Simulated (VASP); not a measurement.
# Li2Pt (P6/mmm) in VASP: a series of runs

The runs below take Li2Pt through single point, with r2SCAN.

All numbers are computed with VASP 6.6.1; they aren't measurements. Logs are shortened: lines on timing, memory, paths and dates and some standing lists are left out, and cuts for length are marked.

## Step 1: The cell of the first run

Symmetry: P6/mmm, No. 191, hexagonal system. Conventional cell: a = 4.183 Å, b = 4.183 Å, c = 2.647 Å, α = 90.00°, β = 90.00°, γ = 120.00°. Within 3.2 Å of Li (site symmetry -6m2) lie 5 Li at 2.42 to 2.65 Å and 6 Pt at 2.75 Å. Within 3.5 Å of Pt (site symmetry 6/mmm) lie 2 Pt at 2.65 Å and 12 Li at 2.75 Å.

## Step 2: Single point, r2SCAN

Contents of POSCAR:

```
Li2Pt
1.0
    4.1831499655      0.0000000000      0.0000000000
   -2.0915749828      3.6227141380      0.0000000000
    0.0000000000      0.0000000000      2.6466658537
Li Pt
2 1
Direct
    0.3333333333      0.6666666667      0.5000000000
    0.6666666667      0.3333333333      0.5000000000
    0.0000000000      0.0000000000      0.0000000000
```

Contents of INCAR.step1:

```
SYSTEM = Li2Pt
  PREC = Accurate
  ENCUT = 520
  ISMEAR = 0
  SIGMA = 0.1
  LREAL = .FALSE.
  LASPH = .TRUE.
  NELM = 100
  NBANDS = 15
  GGA = PE
  ALGO = Normal
  EDIFF = 1E-4
  LWAVE = .TRUE.
  LCHARG = .FALSE.
```

Contents of INCAR.step2:

```
SYSTEM = Li2Pt
  PREC = Accurate
  ENCUT = 520
  EDIFF = 1E-6
  ISMEAR = 0
  SIGMA = 0.1
  LREAL = .FALSE.
  LASPH = .TRUE.
  NELM = 100
  ALGO = Normal
  ISIF = 2
  LWAVE = .FALSE.
  LCHARG = .FALSE.
  METAGGA = R2SCAN
  LMIXTAU = .TRUE.
  NBANDS = 15
  ISTART = 1
```

Contents of KPOINTS:

```
Automatic mesh
0
G
  12 12 16
  0 0 0
```

Potentials or basis: VASP PAW PBE potentials, release 64 (Li_sv, Pt).

Launch:

```sh
> cat potpaw_PBE.64/Li_sv/POTCAR potpaw_PBE.64/Pt/POTCAR > POTCAR
> cp INCAR.step1 INCAR
> mpirun -np 1 vasp_std > vasp.out
> cp INCAR.step2 INCAR
> mpirun -np 1 vasp_std > vasp.out
```

OUTCAR:

```text
SYSTEM = Li2Pt
   PREC = Accurate
   ENCUT = 520
   EDIFF = 1E-6
   ISMEAR = 0
   LREAL = .FALSE.
   LASPH = .TRUE.
   NELM = 100
   ISIF = 2
   METAGGA = R2SCAN
   ISTART = 1

 ion  position               nearest neighbor table
   1  0.333  0.667  0.500-   2 2.42   2 2.42   2 2.42   3 2.75   3 2.75   3 2.75   3 2.75   3 2.75
                             3 2.75
   2  0.667  0.333  0.500-   1 2.42   1 2.42   1 2.42   3 2.75   3 2.75   3 2.75   3 2.75   3 2.75
                             3 2.75
   3  0.000  0.000  0.000-   1 2.75   2 2.75   1 2.75   2 2.75   2 2.75   2 2.75   1 2.75   1 2.75
                             2 2.75   2 2.75   1 2.75   1 2.75

  LATTYP: Found a hexagonal cell.
 ALAT       =     4.1831499655
 C/A-ratio  =     0.6326968613

  Lattice vectors:

 A1 = (   4.1831499655,   0.0000000000,   0.0000000000)
 A2 = (  -2.0915749828,   3.6227141380,   0.0000000000)
 A3 = (   0.0000000000,   0.0000000000,   2.6466658537)

Analysis of symmetry for initial positions (statically):
=====================================================================
 Subroutine PRICEL returns:
 Original cell was already a primitive cell.

 Routine SETGRP: Setting up the symmetry group for a
 hexagonal supercell.

 Subroutine GETGRP returns: Found 24 space group operations
 (whereof 24 operations were pure point group operations)
 out of a pool of 24 trial point group operations.

The static configuration has the point symmetry D_6h.

Analysis of symmetry for dynamics (positions and initial velocities):
=====================================================================
 Subroutine PRICEL returns:
 Original cell was already a primitive cell.

 Routine SETGRP: Setting up the symmetry group for a
 hexagonal supercell.

 Subroutine GETGRP returns: Found 24 space group operations
 (whereof 24 operations were pure point group operations)
 out of a pool of 24 trial point group operations.

The dynamic configuration has the point symmetry D_6h.

 Subroutine INISYM returns: Found 24 space group operations
 (whereof 24 operations are pure point group operations),
 and found     1 'primitive' translations

----------------------------------------------------------------------------------------

                                     Primitive cell

  volume of cell :      40.1085

  direct lattice vectors                    reciprocal lattice vectors
     4.183149966  0.000000000  0.000000000     0.239054303  0.138018066  0.000000000
    -2.091574983  3.622714138  0.000000000     0.000000000  0.276036133  0.000000000
     0.000000000  0.000000000  2.646665854     0.000000000  0.000000000  0.377833869

  length of vectors
     4.183149966  4.183149966  2.646665854     0.276036133  0.276036133  0.377833869

  position of ions in fractional coordinates (direct lattice)
     0.333333333  0.666666667  0.500000000
     0.666666667  0.333333333  0.500000000
     0.000000000  0.000000000  0.000000000

  ion indices of the primitive-cell ions
   primitive index   ion index
                 1           1
                 2           2
                 3           3

----------------------------------------------------------------------------------------

 KPOINTS: Automatic mesh

Automatic generation of k-mesh.
 Grid dimensions read from file:
 generate k-points for:   12   12   16

 Generating k-lattice:

  Cartesian coordinates                     Fractional coordinates (reciprocal lattice)
     0.019921192  0.011501506  0.000000000     0.083333333 -0.000000000  0.000000000
     0.000000000  0.023003011  0.000000000     0.000000000  0.083333333  0.000000000
     0.000000000  0.000000000  0.023614617     0.000000000  0.000000000  0.062500000

  Length of vectors
     0.023003011  0.023003011  0.023614617

  Shift w.r.t. Gamma in fractional coordinates (k-lattice)
     0.000000000  0.000000000  0.000000000

 Subroutine IBZKPT returns following result:
 ===========================================

 Found    171 irreducible k-points:

 Following reciprocal coordinates:
            Coordinates               Weight
  0.000000  0.000000  0.000000      1.000000
  0.083333  0.000000  0.000000      6.000000
  0.166667  0.000000  0.000000      6.000000
  0.250000  0.000000  0.000000      6.000000
  0.333333  0.000000  0.000000      6.000000
  0.416667  0.000000  0.000000      6.000000
[... 16 lines left out ...]
  0.250000  0.000000  0.062500     12.000000
  0.333333  0.000000  0.062500     12.000000
 [... further k-points ...]
   k-points           NKPTS =    171   k-points in BZ     NKDIM =    171   number of bands    NBANDS=     15
   number of dos      NEDOS =    301   number of ions     NIONS =      3
   total plane-waves  NPLWV =  20480
   dimension x,y,z NGX =    32 NGY =   32 NGZ =   20
   dimension x,y,z NGXF=    64 NGYF=   64 NGZF=   40
   ions per type =               2   1
   NGX,Y,Z   is equivalent  to a cutoff of  12.72, 12.72, 12.56 a.u.
   NGXF,Y,Z  is equivalent  to a cutoff of  25.43, 25.43, 25.13 a.u.
 SYSTEM =  Li2Pt
   PREC   = accura    normal or accurate (medium, high low for compatibility)
   ISTART =      1    job   : 0-new  1-cont  2-samecut
   ICHARG =      0    charge: 1-file 2-atom 10-const
   ISPIN  =      1    spin polarized calculation?
   LNONCOLLINEAR =      F non collinear calculations
   LSORBIT =      F    spin-orbit coupling
   LASPH  =      T    aspherical Exc in radial PAW
   ENCUT  =  520.0 eV  38.22 Ry    6.18 a.u.   7.78  7.78  4.92*2*pi/ulx,y,z
   NELM   =    100;   NELMIN=  2; NELMDL=  0     # of ELM steps
   EDIFF  = 0.1E-05   stopping-criterion for ELM
   LREAL  =      F    real-space projection
   EDIFFG = 0.1E-04   stopping-criterion for IOM
   NSW    =      0    number of steps for IOM
   IBRION =     -1    ionic relax: 0-MD 1-quasi-New 2-CG
   NFREE  =      0    steps in history (QN), initial steepest desc. (CG)
   ISIF   =      2    stress and relaxation
   ISYM   =      2    0-nonsym 1-usesym 2-fastsym
   POTIM  = 0.5000    time-step for ionic-motion
   TEBEG  =    0.0;   TEEND  =   0.0 temperature during run
   PSTRESS=    0.0 pullay stress
   NELECT =      16.0000    total number of electrons
   NUPDOWN=      -1.0000    fix difference up-down
   EMIN   =  10.00;   EMAX   =-10.00  energy-range for DOS
   EFERMI =   0.00;   METHOD = LEGACY
   ISMEAR =     0;   SIGMA  =   0.10  broadening in eV -4-tet -1-fermi 0-gaus
   EFERMI_NEDOS =   21; number of points for ismear=-14 and -15
   IALGO  =     38    algorithm
   IMIX   =      4    mixing-type and parameters
     AMIX     =   0.40;   BMIX     =  1.00
     AMIX_MAG =   1.60;   BMIX_MAG =  1.00
  volume/ion in A,a.u.               =      13.37        90.22
  Fermi-wavevector in a.u.,A,eV,Ry     =   1.205136  2.277376 19.760450  1.452352
  Thomas-Fermi vector in A             =   2.340841
   LORBIT       =      0    0 simple, 1 ext, 2 COOP (PROOUT), +10 PAW based schemes
   METAGGA = R2SCAN    functional components
   LHFCALC =     F    Hartree Fock is set to
   AEXX    =    0.0000 exact exchange contribution
   IVDW    =     0    specifies the selected vdW correction
   LEPSILON=     F    determine dielectric tensor
   LRPA    =     F    only Hartree local field effects (RPA)
 non-spin polarized calculation
 Gauss-broadening in eV      SIGMA  =   0.10
  energy-cutoff  :      520.00
  volume of cell :       40.11
 maximum number of plane-waves:      1102
 NGX is ok and might be reduce to    32
   NGX = 15   NGY = 15   NGZ =  9

 number of electron      15.9999993 magnetization

 Free energy of the ion-electron system (eV)
  ---------------------------------------------------
  ext. energy  EPLUGINS =         0.00000000
  ---------------------------------------------------
  free energy    TOTEN  =       -58.00454885 eV

  energy without entropy =      -58.00185904  energy(sigma->0) =      -58.00320394

 E-fermi :   5.2807     XC(G=0): -10.9574

 val. band max:        5.2686831926   @ k =   0.2500   0.2500   0.1250
 cond. band min:       5.2930511709   @ k =   0.0000   0.0000   0.4375
 fundamental gap:      0.0243679783
 Fermi energy:         5.2807480118

 k-point     1 :       0.0000    0.0000    0.0000
  band No.  band energies     occupation
      1     -42.2535      2.00000
      2     -42.1508      2.00000
      3      -1.8589      2.00000
      4       0.5357      2.00000
      5       1.6521      2.00000
      6       1.6522      2.00000
      7       4.4974      2.00000
      8       4.4974      2.00000
      9       9.0923      0.00000
     10       9.0924      0.00000
     11      12.2096      0.00000
     12      12.2100      0.00000
     13      15.1467      0.00000
     14      16.0722      0.00000
     15      18.0908      0.00000

 k-point     2 :       0.0833    0.0000    0.0000
  band No.  band energies     occupation
      1     -42.2519      2.00000
      2     -42.1523      2.00000
      3      -1.8144      2.00000
      4       0.5618      2.00000
      5       1.6522      2.00000
      6       1.7030      2.00000
      7       4.4887      2.00000
      8       4.4957      2.00000
      9       8.5235      0.00000
     10       8.7399      0.00000
     11      12.5605      0.00000
     12      12.6401      0.00000
     13      15.3128      0.00000
     14      16.3544      0.00000
     15      18.2095      0.00000
[... 365 lines left out ...]
      3      -1.3744      2.00000
      4       0.8454      2.00000
      5       1.7402      2.00000
      6       2.1118      2.00000
      7       4.1456      2.00000
      8       4.2183      2.00000
      9       6.3894      0.00000
     10       7.4860      0.00000
     11      13.2824      0.00000
     12      14.8876      0.00000
     13      16.3432      0.00000
     14      18.0728      0.00000
     15      18.9330      0.00000

 k-point    24 :       0.3333    0.0000    0.0625
  band No.  band energies     occupation
      1     -42.2301      2.00000
      2     -42.1713      2.00000
      3      -1.1969      2.00000
      4       0.9968      2.00000
      5       1.8976      2.00000
      6       2.3824      2.00000
      7       4.0061      2.00000
      8       4.1764      2.00000
      9       5.3044      0.73808
     10       6.8108      0.00000
     11      13.3870      0.00000
     12      16.1952      0.00000
     13      17.1075      0.00000
     14      18.7229      0.00000
     15      20.4128      0.00000

 [... further k-points ...]

------------------------ aborting loop because EDIFF is reached ----------------------------------------

  FORCE on cell =-STRESS in cart. coord.  units (eV):
  Direction    XX          YY          ZZ          XY          YZ          ZX
  --------------------------------------------------------------------------------------
  -------------------------------------------------------------------------------------
  Total       -0.1070572     -0.1070572     -0.0465177      0.0000000     -0.0000000      0.0000000
  in kB       -4.2765150     -4.2765150     -1.8581977      0.0000000     -0.0000000      0.0000000
  external PRESSURE =      -3.4704092 kB  Pullay stress =       0.0000000 kB

 VOLUME and BASIS-vectors are now :
 -----------------------------------------------------------------------------
  energy-cutoff  :      520.00
  volume of cell :       40.11
      direct lattice vectors                 reciprocal lattice vectors
     4.183149966  0.000000000  0.000000000     0.239054303  0.138018066  0.000000000
    -2.091574983  3.622714138  0.000000000     0.000000000  0.276036133  0.000000000
     0.000000000  0.000000000  2.646665854     0.000000000  0.000000000  0.377833869

 POSITION                                       TOTAL-FORCE (eV/Angst)
 -----------------------------------------------------------------------------------
     -0.00000      2.41514      1.32333         0.000000      0.000000      0.000000
      2.09157      1.20757      1.32333        -0.000000     -0.000000      0.000000
      0.00000      0.00000      0.00000        -0.000000      0.000000      0.000000
 -----------------------------------------------------------------------------------
    total drift:                                0.000000     -0.000000     -0.000000

  FREE ENERGIE OF THE ION-ELECTRON SYSTEM (eV)
  ---------------------------------------------------
  free  energy   TOTEN  =       -58.0045488461 eV

  energy  without entropy=      -58.0018590357  energy(sigma->0) =      -58.00320394
```

It took 3.9 min on 1 thread of Intel Xeon Platinum 8259CL at 2.50GHz (Skylake/Cascade Lake), shared host; peak memory 0.24 GiB.

What came out:

* Free energy: -58.0045 eV
* Band gap on the k mesh: zero (bands 8 and 9 overlap by 2.01 eV)

Levels at points of the mesh, in eV from the Fermi level:
| k point | band 4 | band 5 | band 6 | band 7 | band 8 | band 9 | band 10 | band 11 | band 12 | band 13 |
| --- | --- | --- | --- | --- | --- | --- | --- | --- | --- | --- |
| (0.00, 0.00, 0.00) | -4.75 | -3.63 | -3.63 | -0.78 | -0.78 | 3.81 | 3.81 | 6.93 | 6.93 | 9.87 |
| (0.50, 0.00, 0.00) | -4.20 | -2.57 | -2.57 | -2.06 | -0.91 | -0.81 | 0.50 | 8.17 | 12.75 | 13.40 |
| (0.00, 0.00, 0.50) | -4.14 | -4.14 | -2.41 | -2.41 | 0.55 | 3.03 | 7.26 | 7.26 | 8.05 | 10.81 |
| (0.50, 0.00, 0.50) | -4.37 | -3.12 | -1.90 | -1.44 | 0.57 | 1.08 | 4.58 | 7.37 | 8.56 | 8.58 |

Caveat: the cutoff is under 1.25 times the usual one of these potentials, so pressure, stress and relaxed cells hold a basis-set (Pulay) error; the PAW data sets were made with another functional, which shifts forces and pressure a little; spin-orbit coupling is left out, which moves the levels of the heavy elements.

## Step 3: Single point, r2SCAN (12.57 Å³/atom)

This run uses another cell than the first one, of 12.57 Å³/atom.

Contents of POSCAR:

```
Li2Pt
1.0
    4.0729166652      0.0000000000      0.0000000000
   -2.0364583326      3.5272492996      0.0000000000
    0.0000000000      0.0000000000      2.6243562435
Li Pt
2 1
Direct
    0.3333333333      0.6666666667      0.5000000000
    0.6666666667      0.3333333333      0.5000000000
    0.0000000000      0.0000000000      0.0000000000
```

Contents of INCAR.step1:

```
PREC     = Accurate       # precision mode
ENCUT    = 520            # plane-wave cutoff, eV
ISMEAR   = 0              # smearing method
SIGMA    = 0.1            # smearing width, eV
LREAL    = F              # projectors in reciprocal space
LASPH    = T              # aspherical terms in the spheres
NELM     = 100            # most SCF steps
NBANDS   = 15             # bands
GGA      = PE             # functional
ALGO     = Normal         # electronic algorithm
EDIFF    = 1E-4           # SCF threshold, eV
LWAVE    = T              # write WAVECAR
LCHARG   = F              # write CHGCAR
```

Contents of INCAR.step2:

```
PREC     = Accurate       # precision mode
ENCUT    = 520            # plane-wave cutoff, eV
EDIFF    = 1E-7           # SCF threshold, eV
ISMEAR   = 0              # smearing method
SIGMA    = 0.1            # smearing width, eV
LREAL    = F              # projectors in reciprocal space
LASPH    = T              # aspherical terms in the spheres
NELM     = 100            # most SCF steps
ALGO     = Normal         # electronic algorithm
ISIF     = 2              # what is computed and relaxed
LWAVE    = F              # write WAVECAR
LCHARG   = F              # write CHGCAR
METAGGA  = R2SCAN         # meta-GGA
LMIXTAU  = T            
NBANDS   = 15             # bands
ISTART   = 1
```

Contents of KPOINTS:

```
Automatic mesh
0
Gamma
  12 12 16
```

Potentials or basis: VASP PAW PBE potentials, release 64 (Li_sv, Pt).

Launch:

```sh
> cat potpaw_PBE.64/Li_sv/POTCAR potpaw_PBE.64/Pt/POTCAR > POTCAR
> cp INCAR.step1 INCAR
> mpirun -np 1 vasp_std > vasp.out
> cp INCAR.step2 INCAR
> mpirun -np 1 vasp_std > vasp.out
```

It took 7.8 min on 1 thread of Intel Xeon Platinum 8259CL at 2.50GHz (Skylake/Cascade Lake), shared host; peak memory 0.22 GiB.

It converged, with:

```
Free energy            : -57.9695 eV
Band gap on the k mesh : zero (bands 8 and 9 overlap by 2.00 eV)
```

Levels at points of the mesh, in eV from the Fermi level:
```tsv
k point	band 5	band 6	band 7	band 8	band 9	band 10	band 11	band 12
(0.00, 0.00, 0.00)	-3.85	-3.85	-0.86	-0.86	4.07	4.07	7.36	7.36
(0.50, 0.00, 0.00)	-2.67	-2.62	-2.08	-1.02	-0.89	0.52	8.88	13.34
(0.00, 0.00, 0.50)	-4.36	-2.58	-2.58	0.53	3.15	7.34	7.34	8.32
(0.50, 0.00, 0.50)	-3.38	-1.98	-1.46	0.42	1.00	4.76	7.60	8.89
```

Caveat: the cutoff is under 1.25 times the usual one of these potentials, so pressure, stress and relaxed cells hold a basis-set (Pulay) error; the PAW data sets were made with another functional, which shifts forces and pressure a little; spin-orbit coupling is left out, which moves the levels of the heavy elements.
